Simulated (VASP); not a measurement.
# BaMg2Sb2 (P-3m1) in VASP: a series of runs, part 2 of 2

VASP 6.6.1.

## Step 4: Single point, r2SCAN (volume scaled by 0.94, then relaxed in part)

The input, POSCAR:

```
BaMg2Sb2
1.0
    4.6952826855      0.0000000000      0.0000000000
   -2.3476413428      4.0662340836      0.0000000000
    0.0000000000      0.0000000000      8.0154625326
Ba Mg Sb
1 2 2
Direct
    0.0000000000      0.0000000000      0.0000000000
    0.3333333333      0.6666666667      0.6236686893
    0.6666666667      0.3333333333      0.3763313107
    0.3333333333      0.6666666667      0.2672952832
    0.6666666667      0.3333333333      0.7327047168
```

The input, INCAR.step1:

```
PREC = Accurate ; ENCUT = 520
ISMEAR = 0 ; SIGMA = 0.02
LREAL = F ; LASPH = T
NELM = 100 ; NBANDS = 20
GGA = PE ; ALGO = Normal
EDIFF = 1E-4 ; LWAVE = T
LCHARG = F
```

The input, INCAR.step2:

```
PREC = Accurate ; ENCUT = 520
EDIFF = 1E-6 ; ISMEAR = 0
SIGMA = 0.02 ; LREAL = F
LASPH = T ; NELM = 100
ALGO = Normal ; ISIF = 2
LWAVE = F ; LCHARG = T
METAGGA = R2SCAN ; LMIXTAU = T
LELF = T ; LVHAR = T
NBANDS = 20 ; ISTART = 1
```

The input, KPOINTS:

```
regular mesh
0
Gamma
  6 6 4
```

On the command line:

```
> cat potpaw_PBE.64/Ba_sv/POTCAR potpaw_PBE.64/Mg/POTCAR potpaw_PBE.64/Sb/POTCAR > POTCAR
> cp INCAR.step1 INCAR
> mpirun -np 1 vasp_std > vasp.out
> cp INCAR.step2 INCAR
> mpirun -np 1 vasp_std > vasp.out
```

Run time: 3.4 min. Hardware: 1 thread of AMD EPYC 7R13 (Zen 3), shared host; peak memory 0.31 GiB.

It converged, with:

| Item | Value |
| --- | --- |
| Free energy | -90.7596 eV |
| Pressure | 3.0 GPa |
| Largest force | 0.046 eV/Å |
| Band gap on the k mesh | 1.08 eV, indirect (least direct gap 1.87 eV) |

Forces in eV/Å, atoms in the order of the input:
```
Ba   0.000  0.000  0.000
Mg   0.000  0.000 -0.006
Mg   0.000  0.000  0.006
Sb   0.000  0.000  0.046
Sb   0.000  0.000 -0.046
```

Levels at points of the mesh, in eV from the valence-band top:
```csv
k point,band 9,band 10,band 11,band 12,band 13,band 14,band 15,band 16
"(0.00, 0.00, 0.00)",-1.06,-0.06,0.00,0.00,2.06,2.19,2.79,3.06
"(0.50, 0.00, 0.00)",-1.65,-1.65,-1.43,-1.12,1.08,3.18,3.59,4.41
"(0.00, 0.00, 0.50)",-0.69,-0.69,-0.57,-0.57,2.01,2.83,2.83,2.98
"(0.50, 0.00, 0.50)",-1.97,-1.78,-0.64,-0.59,1.28,2.08,3.30,3.49
```

Caveat: the cell differs from its parent crystal (volume scaled by 0.94, then relaxed in part); the PAW data sets were made with another functional, which shifts forces and pressure a little; spin-orbit coupling is left out, which moves the levels of the heavy elements.

## Step 5: Single point, r2SCAN (volume scaled by 0.97, then relaxed in part)

The input, POSCAR:

```
BaMg2Sb2
1.0
    4.7433926283      0.0000000000      0.0000000000
   -2.3716963142      4.1078985163      0.0000000000
    0.0000000000      0.0000000000      8.1043429317
Ba Mg Sb
1 2 2
Direct
    0.0000000000      0.0000000000      0.0000000000
    0.3333333333      0.6666666667      0.6234597561
    0.6666666667      0.3333333333      0.3765402439
    0.3333333333      0.6666666667      0.2683034613
    0.6666666667      0.3333333333      0.7316965387
```

The input, INCAR.step1:

```
  ALGO = Normal
  EDIFF = 1E-4
  ENCUT = 520
  GGA = PE
  ISMEAR = 0
  LASPH = True
  LCHARG = False
  LREAL = False
  LWAVE = True
  NBANDS = 20
  NELM = 60
  PREC = Accurate
  SIGMA = 0.02
```

The input, INCAR.step2:

```
  ALGO = Normal
  EDIFF = 1E-7
  ENCUT = 520
  ISIF = 2
  ISMEAR = 0
  ISTART = 1
  LASPH = True
  LCHARG = False
  LMIXTAU = True
  LREAL = False
  LWAVE = False
  METAGGA = R2SCAN
  NBANDS = 20
  NELM = 60
  PREC = Accurate
  SIGMA = 0.02
```

The input, KPOINTS:

```
k-points
0
Gamma
  6 6 4
```

On the command line:

```
> cat potpaw_PBE.64/Ba_sv/POTCAR potpaw_PBE.64/Mg/POTCAR potpaw_PBE.64/Sb/POTCAR > POTCAR
> cp INCAR.step1 INCAR
> mpirun -np 1 vasp_std > vasp.out
> cp INCAR.step2 INCAR
> mpirun -np 1 vasp_std > vasp.out
```

Wall time 4.4 min (1 thread of AMD EPYC 7R13 (Zen 3), shared host); peak memory 0.32 GiB.

It converged, with:

```
Free energy            : -90.8289 eV
Pressure               : 1.5 GPa
Largest force          : 0.043 eV/Å
Band gap on the k mesh : 1.11 eV, indirect (least direct gap 1.90 eV)
```

Forces in eV/Å, atoms in the order of the input:
```
Ba   0.000  0.000  0.000
Mg   0.000  0.000 -0.006
Mg   0.000  0.000  0.006
Sb   0.000  0.000  0.043
Sb   0.000  0.000 -0.043
```

Levels at points of the mesh, in eV from the valence-band top:
| k point | band 9 | band 10 | band 11 | band 12 | band 13 | band 14 | band 15 | band 16 |
| --- | --- | --- | --- | --- | --- | --- | --- | --- |
| (0.00, 0.00, 0.00) | -1.02 | -0.07 | 0.00 | 0.00 | 2.02 | 2.10 | 2.67 | 3.06 |
| (0.50, 0.00, 0.00) | -1.63 | -1.58 | -1.39 | -1.07 | 1.11 | 3.14 | 3.51 | 4.33 |
| (0.00, 0.00, 0.50) | -0.65 | -0.65 | -0.56 | -0.56 | 1.94 | 2.83 | 2.83 | 2.89 |
| (0.50, 0.00, 0.50) | -1.90 | -1.72 | -0.64 | -0.58 | 1.32 | 2.08 | 3.19 | 3.41 |

Caveat: the cell differs from its parent crystal (volume scaled by 0.97, then relaxed in part); the PAW data sets were made with another functional, which shifts forces and pressure a little; spin-orbit coupling is left out, which moves the levels of the heavy elements. A k mesh can miss the band edges.

## Step 6: Single point, r2SCAN

This run uses another cell than the first one, of 32.56 Å³/atom, 1.136 times its volume.

The input, POSCAR:

```
BaMg2Sb2
1.0
    4.7905746544      0.0000000000      0.0000000000
   -2.3952873272      4.1487593494      0.0000000000
    0.0000000000      0.0000000000      8.1912277114
Ba Mg Sb
1 2 2
Direct
    0.0000000000      0.0000000000      0.0000000000
    0.3333333333      0.6666666667      0.6232317843
    0.6666666667      0.3333333333      0.3767682157
    0.3333333333      0.6666666667      0.2693631994
    0.6666666667      0.3333333333      0.7306368006
```

The input, INCAR.step1:

```
SYSTEM = BaMg2Sb2
PREC = Accurate ; ENCUT = 520
ISMEAR = 0 ; SIGMA = 0.02
LREAL = .FALSE. ; LASPH = .TRUE.
NELM = 100 ; NBANDS = 20
GGA = PE ; ALGO = Normal
EDIFF = 1E-4 ; LWAVE = .TRUE.
LCHARG = .FALSE.
```

The input, INCAR.step2:

```
SYSTEM = BaMg2Sb2
PREC = Accurate ; ENCUT = 520
EDIFF = 1E-6 ; ISMEAR = 0
SIGMA = 0.02 ; LREAL = .FALSE.
LASPH = .TRUE. ; NELM = 100
ALGO = Normal ; ISIF = 2
LWAVE = .FALSE. ; LCHARG = .TRUE.
METAGGA = R2SCAN ; LMIXTAU = .TRUE.
LELF = .TRUE. ; LVHAR = .TRUE.
NBANDS = 20 ; ISTART = 1
```

The input, KPOINTS:

```
regular mesh
0
G
  6 6 4
  0 0 0
```

Potentials or basis: VASP PAW PBE potentials, release 64 (Ba_sv, Mg, Sb).

On the command line:

```
> cat potpaw_PBE.64/Ba_sv/POTCAR potpaw_PBE.64/Mg/POTCAR potpaw_PBE.64/Sb/POTCAR > POTCAR
> cp INCAR.step1 INCAR
> mpirun -np 1 vasp_std > vasp.out
> cp INCAR.step2 INCAR
> mpirun -np 1 vasp_std > vasp.out
```

OUTCAR:

```text
SYSTEM = BaMg2Sb2
   PREC = Accurate
   ENCUT = 520
   EDIFF = 1E-6
   ISMEAR = 0
   LREAL = .FALSE.
   LASPH = .TRUE.
   NELM = 100
   ISIF = 2
   METAGGA = R2SCAN
   ISTART = 1

 ion  position               nearest neighbor table
   1  0.000  0.000  0.000-   4 3.54   5 3.54   4 3.54   5 3.54   5 3.54   4 3.54   2 4.14   3 4.14
                             2 4.14   3 4.14   2 4.14   3 4.14
   2  0.333  0.667  0.623-   4 2.90   5 2.90   5 2.90   5 2.90   3 3.42   3 3.42   3 3.42   1 4.14
                             1 4.14   1 4.14
   3  0.667  0.333  0.377-   5 2.90   4 2.90   4 2.90   4 2.90   2 3.42   2 3.42   2 3.42   1 4.14
                             1 4.14   1 4.14
   4  0.333  0.667  0.269-   2 2.90   3 2.90   3 2.90   3 2.90   1 3.54   1 3.54   1 3.54
[... 756 lines left out ...]
  Total        0.1798481      0.1798481      0.1995580     -0.0000000     -0.0000000      0.0000000
  in kB        1.7699522      1.7699522      1.9639251     -0.0000000     -0.0000000      0.0000000
  external PRESSURE =       1.8346099 kB  Pullay stress =       0.0000000 kB

 VOLUME and BASIS-vectors are now :
 -----------------------------------------------------------------------------
  energy-cutoff  :      520.00
  volume of cell :      162.80
      direct lattice vectors                 reciprocal lattice vectors
     4.790574654  0.000000000  0.000000000     0.208743224  0.120517957  0.000000000
    -2.395287327  4.148759349  0.000000000     0.000000000  0.241035914  0.000000000
     0.000000000  0.000000000  8.191227711     0.000000000  0.000000000  0.122081822

 POSITION                                       TOTAL-FORCE (eV/Angst)
 -----------------------------------------------------------------------------------
      0.00000      0.00000      0.00000         0.000000      0.000000      0.000000
     -0.00000      2.76584      5.10503         0.000000      0.000000     -0.005351
      2.39529      1.38292      3.08619        -0.000000     -0.000000      0.005351
     -0.00000      2.76584      2.20642         0.000000      0.000000      0.038060
      2.39529      1.38292      5.98481        -0.000000      0.000000     -0.038060
 -----------------------------------------------------------------------------------
    total drift:                                0.000000     -0.000000     -0.000000

  FREE ENERGIE OF THE ION-ELECTRON SYSTEM (eV)
  ---------------------------------------------------
  free  energy   TOTEN  =       -90.8547243125 eV

  energy  without entropy=      -90.8547243125  energy(sigma->0) =      -90.85472431
```

Wall time 3.6 min (1 thread of AMD EPYC 7R13 (Zen 3), shared host); peak memory 0.33 GiB.

What came out:

```
Free energy            : -90.8547 eV
Pressure               : 0.2 GPa
Largest force          : 0.038 eV/Å
Band gap on the k mesh : 1.14 eV, indirect (least direct gap 1.93 eV)
```

Forces in eV/Å, atoms in the order of the input:
```
Ba   0.000  0.000  0.000
Mg   0.000  0.000 -0.005
Mg   0.000  0.000  0.005
Sb   0.000  0.000  0.038
Sb   0.000  0.000 -0.038
```

Levels at points of the mesh, in eV from the valence-band top:
```tsv
k point	band 10	band 11	band 12	band 13	band 14	band 15
(0.00, 0.00, 0.00)	-0.08	0.00	0.00	1.96	2.02	2.57
(0.50, 0.00, 0.00)	-1.53	-1.36	-1.02	1.14	3.09	3.44
(0.00, 0.00, 0.50)	-0.61	-0.55	-0.55	1.87	2.80	2.83
(0.50, 0.00, 0.50)	-1.66	-0.64	-0.57	1.36	2.08	3.07
```

Caveat: the PAW data sets were made with another functional, which shifts forces and pressure a little; spin-orbit coupling is left out, which moves the levels of the heavy elements. A k mesh can miss the band edges.

## Step 7: Overview

| cell | gap on the mesh (eV) | pressure (GPa) | largest force (eV/Å) |
| --- | --- | --- | --- |
| a = 4.596, b = 4.596, c = 7.831 Å, angles 90.0, 90.0, 120.0°, 5 atoms | 1.00 | 7.0 | 0.05 |
| a = 4.646, b = 4.646, c = 7.924 Å, angles 90.0, 90.0, 120.0°, 5 atoms | 1.05 | 4.8 | 0.05 |
| a = 4.695, b = 4.695, c = 8.015 Å, angles 90.0, 90.0, 120.0°, 5 atoms | 1.08 | 3.0 | 0.05 |
| a = 4.743, b = 4.743, c = 8.104 Å, angles 90.0, 90.0, 120.0°, 5 atoms | 1.11 | 1.5 | 0.04 |
| a = 4.791, b = 4.791, c = 8.191 Å, angles 90.0, 90.0, 120.0°, 5 atoms | 1.14 | 0.2 | 0.04 |

Alike in all rows: task single point; level r2SCAN; potentials or basis VASP PAW PBE potentials, release 64 (Ba_sv, Mg, Sb); no spin polarisation; k mesh 6 × 6 × 4; cutoff (eV) 520; smearing gaussian 0.02 eV.

Caveats: the PAW data sets were made with another functional, which shifts forces and pressure a little; spin-orbit coupling is left out, which moves the levels of the heavy elements.

Absolute energies hang on the potentials; compare differences alone.
